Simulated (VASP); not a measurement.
# Sr8Al16HS32 (a cell with a defect) in VASP: single point with HSE06

Aim: the single point of Sr8Al16HS32 (a cell with a defect) with HSE06.

Program: VASP 6.6.1. These are calculated values, not measurements. Logs are shortened: lines on timing, memory, paths and dates and some standing lists are left out, and cuts for length are marked.

## (1) The cell of the first run

The cell holds a defect, 57 atoms: a = 14.695 Å, b = 11.978 Å, c = 11.937 Å, α = 75.83°, β = 52.22°, γ = 51.96°.

## (2) Single point, HSE06

File POSCAR:

```
Sr8Al16HS32
1.0
    0.0000000000     10.3668165100     10.4147752900
    5.9170856000      0.0000000000     10.4147752900
    5.9170856000     10.3668165100      0.0000000000
Sr Al S H
8 16 32 1
Direct
    0.3714663900      0.8793234800      0.1221494100
    0.3763390300      0.8767349300      0.6195431900
    0.8742754600      0.3786329100      0.1227755000
    0.8831441000      0.3750432500      0.6119176400
    0.1205416700      0.6284032200      0.3730735600
    0.1231324900      0.6235282700      0.8727494900
    0.6212341900      0.1255925500      0.3758176400
    0.6248198100      0.1167278200      0.8702412700
    0.1135355400      0.8863316800      0.1199759300
    0.1199742400      0.8798934600      0.6130613500
    0.6062369500      0.3936306700      0.1311103100
    0.6145556400      0.3853126400      0.6173033000
    0.3764323900      0.6234347300      0.3815243100
    0.3706020400      0.6292640700      0.8773191300
    0.8781158000      0.1217515900      0.3811413700
    0.9066687300      0.0931980300      0.8732824400
    0.3694861600      0.1318401700      0.3648992500
    0.3666808400      0.1317821200      0.8667511600
    0.8680849700      0.6331865900      0.3653469700
    0.8680269800      0.6303819200      0.8663577800
    0.1284495600      0.3724066600      0.1283928200
    0.1286792900      0.3720710900      0.6282924200
    0.6277964700      0.8711881300      0.1291753900
    0.6274606900      0.8714172000      0.6293822500
    0.3207137800      0.6791519600      0.0860767400
    0.3214435200      0.6784238800      0.5907911500
    0.8155313300      0.1843362700      0.0875513400
    0.8176754700      0.1821912800      0.5939926900
    0.1742948600      0.8255729800      0.4047590000
    0.1650702600      0.8347971900      0.9096455600
    0.6747583400      0.3251100800      0.4060396500
    0.6794443800      0.3204226200      0.9143443100
    0.3386839700      0.1608323500      0.0712181000
    0.3392075800      0.1610374000      0.5708414300
    0.8388304000      0.6606598700      0.0712183800
    0.8390350900      0.6611826200      0.5708671000
    0.1593380200      0.3432893200      0.4216616300
    0.1566279700      0.3430269700      0.9238788400
    0.6568399600      0.8432392800      0.4236671100
    0.6565778600      0.8405303300      0.9244216000
    0.4145174400      0.9204190600      0.3303742000
    0.4144826800      0.9192155500      0.8302386300
    0.9152961500      0.4203663200      0.3299017000
    0.9162993300      0.4176147400      0.8288463300
    0.0784149400      0.0864089700      0.1677513400
    0.0851853500      0.0813699300      0.6602119600
    0.5777123900      0.5891379400      0.1695851900
    0.5792788700      0.5843941900      0.6694245100
    0.0806516600      0.5853843300      0.1640694500
    0.0794483900      0.5853500300      0.6654429100
    0.5822534700      0.0835677200      0.1628929400
    0.5795014500      0.0845703500      0.6656972600
    0.4107295000      0.4221550800      0.3365676700
    0.4154724900      0.4205884100      0.8332273800
    0.9134571300      0.9214534500      0.3327076300
    0.9184976900      0.9146817000      0.8268988300
    0.5939849500      0.4058826800      0.8689403200
```

File INCAR.step1:

```
SYSTEM = Sr8Al16HS32
PREC = Accurate ; ENCUT = 520
EDIFF = 1E-5 ; ISMEAR = 0
SIGMA = 0.01 ; LREAL = Auto
LASPH = .TRUE. ; NELM = 60
ALGO = Normal ; ISIF = 2
LWAVE = .TRUE. ; LCHARG = .FALSE.
GGA = PE ; NELECT = 320.0
NBANDS = 194 ; LUSENCCL = .FALSE.
```

File INCAR.step2:

```
SYSTEM = Sr8Al16HS32
PREC = Accurate ; ENCUT = 520
EDIFF = 1E-6 ; ISMEAR = 0
SIGMA = 0.01 ; LREAL = Auto
LASPH = .TRUE. ; NELM = 60
ALGO = Normal ; ISIF = 2
LWAVE = .FALSE. ; LCHARG = .FALSE.
GGA = PE ; LHFCALC = .TRUE.
HFSCREEN = 0.2079 ; PRECFOCK = Fast
ISTART = 1 ; NELECT = 320.0
NBANDS = 194 ; LUSENCCL = .FALSE.
```

File KPOINTS:

```
Automatic mesh
0
G
  1 1 1
  0 0 0
```

Potentials or basis: VASP PAW PBE potentials, release 64 (Sr_sv, Al, S, H).

Run with:

```console
> cat potpaw_PBE.64/Sr_sv/POTCAR potpaw_PBE.64/Al/POTCAR potpaw_PBE.64/S/POTCAR potpaw_PBE.64/H/POTCAR > POTCAR
> cp INCAR.step1 INCAR
> mpirun -np 1 vasp_gam > vasp.out
> cp INCAR.step2 INCAR
> mpirun -np 1 vasp_gam > vasp.out
```

OUTCAR:

```text
SYSTEM = Sr8Al16HS32
   PREC = Accurate
   ENCUT = 520
   EDIFF = 1E-6
   ISMEAR = 0
   LREAL = Auto
   LASPH = .TRUE.
   NELM = 60
   ISIF = 2
   GGA = PE
   LHFCALC = .TRUE.
   HFSCREEN = 0.2079
   PRECFOCK = Fast
   ISTART = 1
   NELECT = 320.0

 ion  position               nearest neighbor table
   1  0.371  0.879  0.122-  33 3.05  40 3.06  29 3.07  25 3.10  45 3.10  42 3.10  41 3.12  47 3.12
                            18 3.73   9 3.76  23 3.76  13 3.79   8 5.11
   2  0.376  0.877  0.620-  39 3.04  34 3.06  26 3.08  42 3.10  41 3.10  46 3.11  30 3.13  48 3.13
                            14 3.71  24 3.72  17 3.75  10 3.79
   3  0.874  0.379  0.123-  35 3.04  38 3.05  43 3.09  31 3.09  45 3.11  27 3.12  44 3.13  47 3.13
                            21 3.73  20 3.74  11 3.77  15 3.79
   4  0.883  0.375  0.612-  37 3.00  36 3.04  43 3.05  28 3.09  44 3.11  46 3.12  48 3.16  32 3.23
                            22 3.71  19 3.71  12 3.83  16 4.00   5 5.11
   5  0.121  0.628  0.373-  36 3.05  37 3.06  29 3.07  25 3.10  55 3.10  49 3.10  50 3.12  53 3.12
                            19 3.73   9 3.76  22 3.76  13 3.79   4 5.11
   6  0.123  0.624  0.873-  38 3.04  35 3.06  26 3.08  49 3.10  50 3.10  56 3.11  30 3.13  54 3.13
                            14 3.71  21 3.72  20 3.75  10 3.79
   7  0.621  0.126  0.376-  34 3.04  39 3.05  52 3.09  31 3.09  55 3.11  27 3.12  51 3.13  53 3.13
                            24 3.73  17 3.74  11 3.77  15 3.79
   8  0.625  0.117  0.870-  40 3.00  33 3.04  52 3.05  28 3.09  51 3.11  56 3.12  54 3.16  32 3.23
                            23 3.71  18 3.71  12 3.83  16 4.00   1 5.11
   9  0.114  0.886  0.120-  30 2.26  45 2.26  55 2.26  25 2.29  15 2.95  14 2.96   5 3.76   1 3.76
[... 31 lines left out ...]
  25  0.321  0.679  0.086-  14 2.25   9 2.29   5 3.10   1 3.10
  26  0.321  0.678  0.591-  13 2.24  10 2.28   6 3.08   2 3.08
  27  0.816  0.184  0.088-  16 2.21  11 2.28   3 3.12   7 3.12
  28  0.818  0.182  0.594-  15 2.26  12 2.30   4 3.09   8 3.09
  29  0.174  0.826  0.405-  10 2.23  13 2.28   5 3.07   1 3.07
  30  0.165  0.835  0.910-   9 2.26  14 2.28   2 3.13   6 3.13
  31  0.675  0.325  0.406-  12 2.24  15 2.29   3 3.09   7 3.09
  32  0.679  0.320  0.914-  57 1.38  11 2.27  16 2.50   8 3.23   4 3.23
  33  0.339  0.161  0.071-  21 2.25  18 2.29   8 3.04   1 3.05
  34  0.339  0.161  0.571-  22 2.25  17 2.29   7 3.04   2 3.06
  35  0.839  0.661  0.071-  23 2.25  20 2.29   3 3.04   6 3.06
  36  0.839  0.661  0.571-  24 2.25  19 2.29   4 3.04   5 3.05
  37  0.159  0.343  0.422-  17 2.25  22 2.30   4 3.00   5 3.06
  38  0.157  0.343  0.924-  18 2.24  21 2.29   6 3.04   3 3.05
[... 16 lines left out ...]
  55  0.913  0.921  0.333-   9 2.26  15 2.27   5 3.10   7 3.11
  56  0.918  0.915  0.827-  16 2.22  10 2.28   6 3.11   8 3.12
  57  0.594  0.406  0.869-  32 1.38

  LATTYP: Found a face centered orthorhombic cell.
 ALAT       =    11.8341712000
 B/A-ratio  =     1.7520139492
 C/A-ratio  =     1.7601190846

  Lattice vectors:

 A1 = (   0.0000000000,  10.3668165100,  10.4147752900)
 A2 = (   5.9170856000,   0.0000000000,  10.4147752900)
 A3 = (   5.9170856000,  10.3668165100,   0.0000000000)

Analysis of symmetry for initial positions (statically):
=====================================================================
 Subroutine PRICEL returns:
 Original cell was already a primitive cell.

 Routine SETGRP: Setting up the symmetry group for a
 face centered orthorhombic supercell.

 Subroutine GETGRP returns: Found  2 space group operations
 (whereof  1 operations were pure point group operations)
 out of a pool of  8 trial point group operations.

The static configuration has the point symmetry C_1 .
 The point group associated with its full space group is C_1h.

Analysis of symmetry for dynamics (positions and initial velocities):
=====================================================================
 Subroutine PRICEL returns:
 Original cell was already a primitive cell.

 Routine SETGRP: Setting up the symmetry group for a
 face centered orthorhombic supercell.

 Subroutine GETGRP returns: Found  2 space group operations
 (whereof  1 operations were pure point group operations)
 out of a pool of  8 trial point group operations.

The dynamic configuration has the point symmetry C_1 .
 The point group associated with its full space group is C_1h.

 Subroutine INISYM returns: Found  2 space group operations
[... 159 lines left out ...]

 Found      1 irreducible k-points:

 Following reciprocal coordinates:
            Coordinates               Weight
  0.000000  0.000000  0.000000      1.000000
   k-points           NKPTS =      1   k-points in BZ     NKDIM =      1   number of bands    NBANDS=    194
   number of dos      NEDOS =    301   number of ions     NIONS =     57
   total plane-waves  NPLWV = 907200
   dimension x,y,z NGX =   112 NGY =   90 NGZ =   90
   dimension x,y,z NGXF=   224 NGYF=  180 NGZF=  180
   ions per type =               8  16  32   1
   NGX,Y,Z   is equivalent  to a cutoff of  12.67, 12.49, 12.53 a.u.
   NGXF,Y,Z  is equivalent  to a cutoff of  25.34, 24.98, 25.07 a.u.
 SYSTEM =  Sr8Al16HS32
   PREC   = accura    normal or accurate (medium, high low for compatibility)
   ISTART =      1    job   : 0-new  1-cont  2-samecut
   ICHARG =      0    charge: 1-file 2-atom 10-const
   ISPIN  =      1    spin polarized calculation?
   LNONCOLLINEAR =      F non collinear calculations
   LSORBIT =      F    spin-orbit coupling
   LASPH  =      T    aspherical Exc in radial PAW
   ENCUT  =  520.0 eV  38.22 Ry    6.18 a.u.  27.32 22.27 22.19*2*pi/ulx,y,z
   NELM   =     60;   NELMIN=  2; NELMDL=  0     # of ELM steps
   EDIFF  = 0.1E-05   stopping-criterion for ELM
   LREAL  =      T    real-space projection
   EDIFFG = 0.1E-04   stopping-criterion for IOM
   NSW    =      0    number of steps for IOM
   IBRION =     -1    ionic relax: 0-MD 1-quasi-New 2-CG
   NFREE  =      0    steps in history (QN), initial steepest desc. (CG)
   ISIF   =      2    stress and relaxation
   ISYM   =      3    0-nonsym 1-usesym 2-fastsym
   POTIM  = 0.5000    time-step for ionic-motion
   TEBEG  =    0.0;   TEEND  =   0.0 temperature during run
   PSTRESS=    0.0 pullay stress
   NELECT =     320.0000    total number of electrons
   NUPDOWN=      -1.0000    fix difference up-down
   EMIN   =  10.00;   EMAX   =-10.00  energy-range for DOS
   EFERMI =   0.00;   METHOD = LEGACY
   ISMEAR =     0;   SIGMA  =   0.01  broadening in eV -4-tet -1-fermi 0-gaus
   EFERMI_NEDOS =   21; number of points for ismear=-14 and -15
   IALGO  =     38    algorithm
   IMIX   =      1    mixing-type and parameters
     AMIX     =   0.40;   BMIX     =  1.00
     AMIX_MAG =   1.60;   BMIX_MAG =  1.00
  volume/ion in A,a.u.               =      22.42       151.27
  Fermi-wavevector in a.u.,A,eV,Ry     =   1.031923  1.950051 14.488356  1.064864
  Thomas-Fermi vector in A             =   2.166095
   LORBIT       =      0    0 simple, 1 ext, 2 COOP (PROOUT), +10 PAW based schemes
   GGA     = PE    functional components
   LHFCALC =     T    Hartree Fock is set to
   PRECFOCK=fast      Normal, Fast or Accurate (Low or Medium for compatibility)
   ENCUT4O =  -1.0   cutoff for four orbital integrals eV
   NKREDX  =     1    reduce k-point grid by
   NKREDY  =     1    reduce k-point grid by
   NKREDZ  =     1    reduce k-point grid by
   AEXX    =    0.2500 exact exchange contribution
   HFSCREEN=    0.2079 screening length (either q_TF or 0.3 A-1)
   HFSCREENC=   0.2079 screening length for correlation (either q_TF or 0.3 A-1)
   ENCUTFOCK=  -1.0 apply spherical cutoff to Coloumb kernel
   IVDW    =     0    specifies the selected vdW correction
   LEPSILON=     F    determine dielectric tensor
   LRPA    =     F    only Hartree local field effects (RPA)
 non-spin polarized calculation
 Gauss-broadening in eV      SIGMA  =   0.01
  energy-cutoff  :      520.00
  volume of cell :     1277.71
 maximum number of plane-waves:     17206
 NGX is ok and might be reduce to   112
  NGX = 56; NGY = 48; NGZ = 48

 number of electron     320.0000000 magnetization

 Free energy of the ion-electron system (eV)
  ---------------------------------------------------
  ext. energy  EPLUGINS =         0.00000000
  ---------------------------------------------------
  free energy    TOTEN  =      -342.19862398 eV

  energy without entropy =     -342.19862398  energy(sigma->0) =     -342.19862398

 E-fermi :   2.1839     XC(G=0):  -7.4276

 val. band max:        2.0910824387   @ k =   0.0000   0.0000   0.0000
 cond. band min:       6.4183475264   @ k =   0.0000   0.0000   0.0000
 fundamental gap:      4.3272650877
 Fermi energy:         2.1839214609

 k-point     1 :       0.0000    0.0000    0.0000
  band No.  band energies     occupation
      1     -33.9593      2.00000
      2     -33.9591      2.00000
      3     -33.8265      2.00000
      4     -33.8263      2.00000
      5     -33.8079      2.00000
      6     -33.8076      2.00000
[... 164 lines left out ...]
    171       7.7230      0.00000
    172       7.7555      0.00000
 [bands above 172 left out]

------------------------ aborting loop because EDIFF is reached ----------------------------------------

  FORCE on cell =-STRESS in cart. coord.  units (eV):
  Direction    XX          YY          ZZ          XY          YZ          ZX
  --------------------------------------------------------------------------------------
  -------------------------------------------------------------------------------------
  Total       -1.9767805     -2.4829274      1.3202268     -1.1674049      0.0000000      0.0000000
  in kB       -2.4787679     -3.1134468      1.6554877     -1.4638579      0.0000000      0.0000000
  external PRESSURE =      -1.3122423 kB  Pullay stress =       0.0000000 kB

 VOLUME and BASIS-vectors are now :
 -----------------------------------------------------------------------------
  energy-cutoff  :      520.00
  volume of cell :     1277.71
      direct lattice vectors                 reciprocal lattice vectors
     0.000000000 10.366816510 10.414775290    -0.084501059  0.048230814  0.048008717
     5.917085600  0.000000000 10.414775290     0.084501059 -0.048230814  0.048008717
     5.917085600 10.366816510  0.000000000     0.084501059  0.048230814 -0.048008717

 POSITION                                       TOTAL-FORCE (eV/Angst)
 -----------------------------------------------------------------------------------
      5.92580      5.11722     13.02670         0.000905     -0.000133     -0.002181
      8.85361     10.32413     13.05048        -0.003829      0.005847     -0.005152
      2.96688     10.33624     13.04876        -0.001878      0.000443     -0.007596
      5.83993     15.49903     13.10374        -0.002337     -0.004964     -0.005855
      5.92582      5.11722      7.80009         0.000905     -0.000133      0.002181
      8.85360     10.32413      7.77630        -0.003829      0.005847      0.005152
[... 49 lines left out ...]
     10.30508     18.09421     19.09215         0.028266      0.020382      0.334288
      7.54324     15.16588     10.41340        -0.121664      0.648149     -0.000000
 -----------------------------------------------------------------------------------
    total drift:                               -0.012063      0.009384     -0.000106

  FREE ENERGIE OF THE ION-ELECTRON SYSTEM (eV)
  ---------------------------------------------------
  free  energy   TOTEN  =      -342.1986239755 eV

  energy  without entropy=     -342.1986239755  energy(sigma->0) =     -342.19862398
```

It took 3.3 min on 1 × NVIDIA H100 80GB with 1 thread of Intel Xeon Platinum 8481C at 2.70GHz (Sapphire Rapids), shared host; peak memory 2.1 GiB.

Results:

```
Free energy   : -342.1986 eV
Largest force : 0.659 eV/Å
```

Forces on the atoms (eV/Å):
```
Sr   0.001  0.000 -0.002
Sr  -0.004  0.006 -0.005
Sr  -0.002  0.000 -0.008
Sr  -0.002 -0.005 -0.006
Sr   0.001  0.000  0.002
Sr  -0.004  0.006  0.005
Sr  -0.002  0.000  0.008
Sr  -0.002 -0.005  0.006
Al   0.011 -0.005  0.000
Al  -0.022 -0.009  0.000
Al   0.033  0.044  0.000
Al   0.000 -0.007  0.000
Al   0.009  0.004  0.000
Al   0.003  0.008  0.000
Al  -0.009 -0.012  0.000
Al  -0.061  0.048  0.000
Al   0.005 -0.007 -0.004
Al   0.002 -0.007  0.000
Al   0.002 -0.007  0.000
Al   0.005 -0.007  0.004
Al  -0.004  0.004  0.000
Al  -0.007  0.006  0.006
Al  -0.007  0.006 -0.006
Al  -0.004  0.004  0.000
S   -0.081 -0.283  0.000
S   -0.097 -0.308  0.000
S   -0.125 -0.277  0.000
S   -0.097 -0.276  0.000
S    0.106  0.311  0.000
S    0.069  0.303  0.000
S    0.110  0.296  0.000
S    0.278 -0.462  0.000
S    0.097 -0.292  0.001
S    0.097 -0.295  0.000
S    0.097 -0.295  0.000
S    0.097 -0.292 -0.001
S   -0.099  0.295  0.002
S   -0.100  0.296 -0.002
S   -0.100  0.296  0.002
S   -0.099  0.295 -0.002
S   -0.004 -0.001  0.303
S    0.005  0.001  0.294
S    0.003 -0.002  0.292
S    0.007  0.001  0.282
S   -0.004  0.000 -0.300
S    0.028  0.020 -0.334
S   -0.023 -0.007 -0.327
S   -0.001 -0.025 -0.292
S    0.005  0.001 -0.294
S   -0.004 -0.001 -0.303
S    0.007  0.001 -0.282
S    0.003 -0.002 -0.292
S   -0.023 -0.007  0.327
S   -0.001 -0.025  0.292
S   -0.004  0.000  0.300
S    0.028  0.020  0.334
H   -0.122  0.648  0.000
```

Caveat: the k points lie up to 0.68 Å⁻¹ apart; the cell carries a net charge on a neutralising background, which shifts energy and pressure; the cell is charged against a uniform background, so pressure and absolute levels hang on convention; the PAW data sets were made with another functional, which shifts forces and pressure a little.
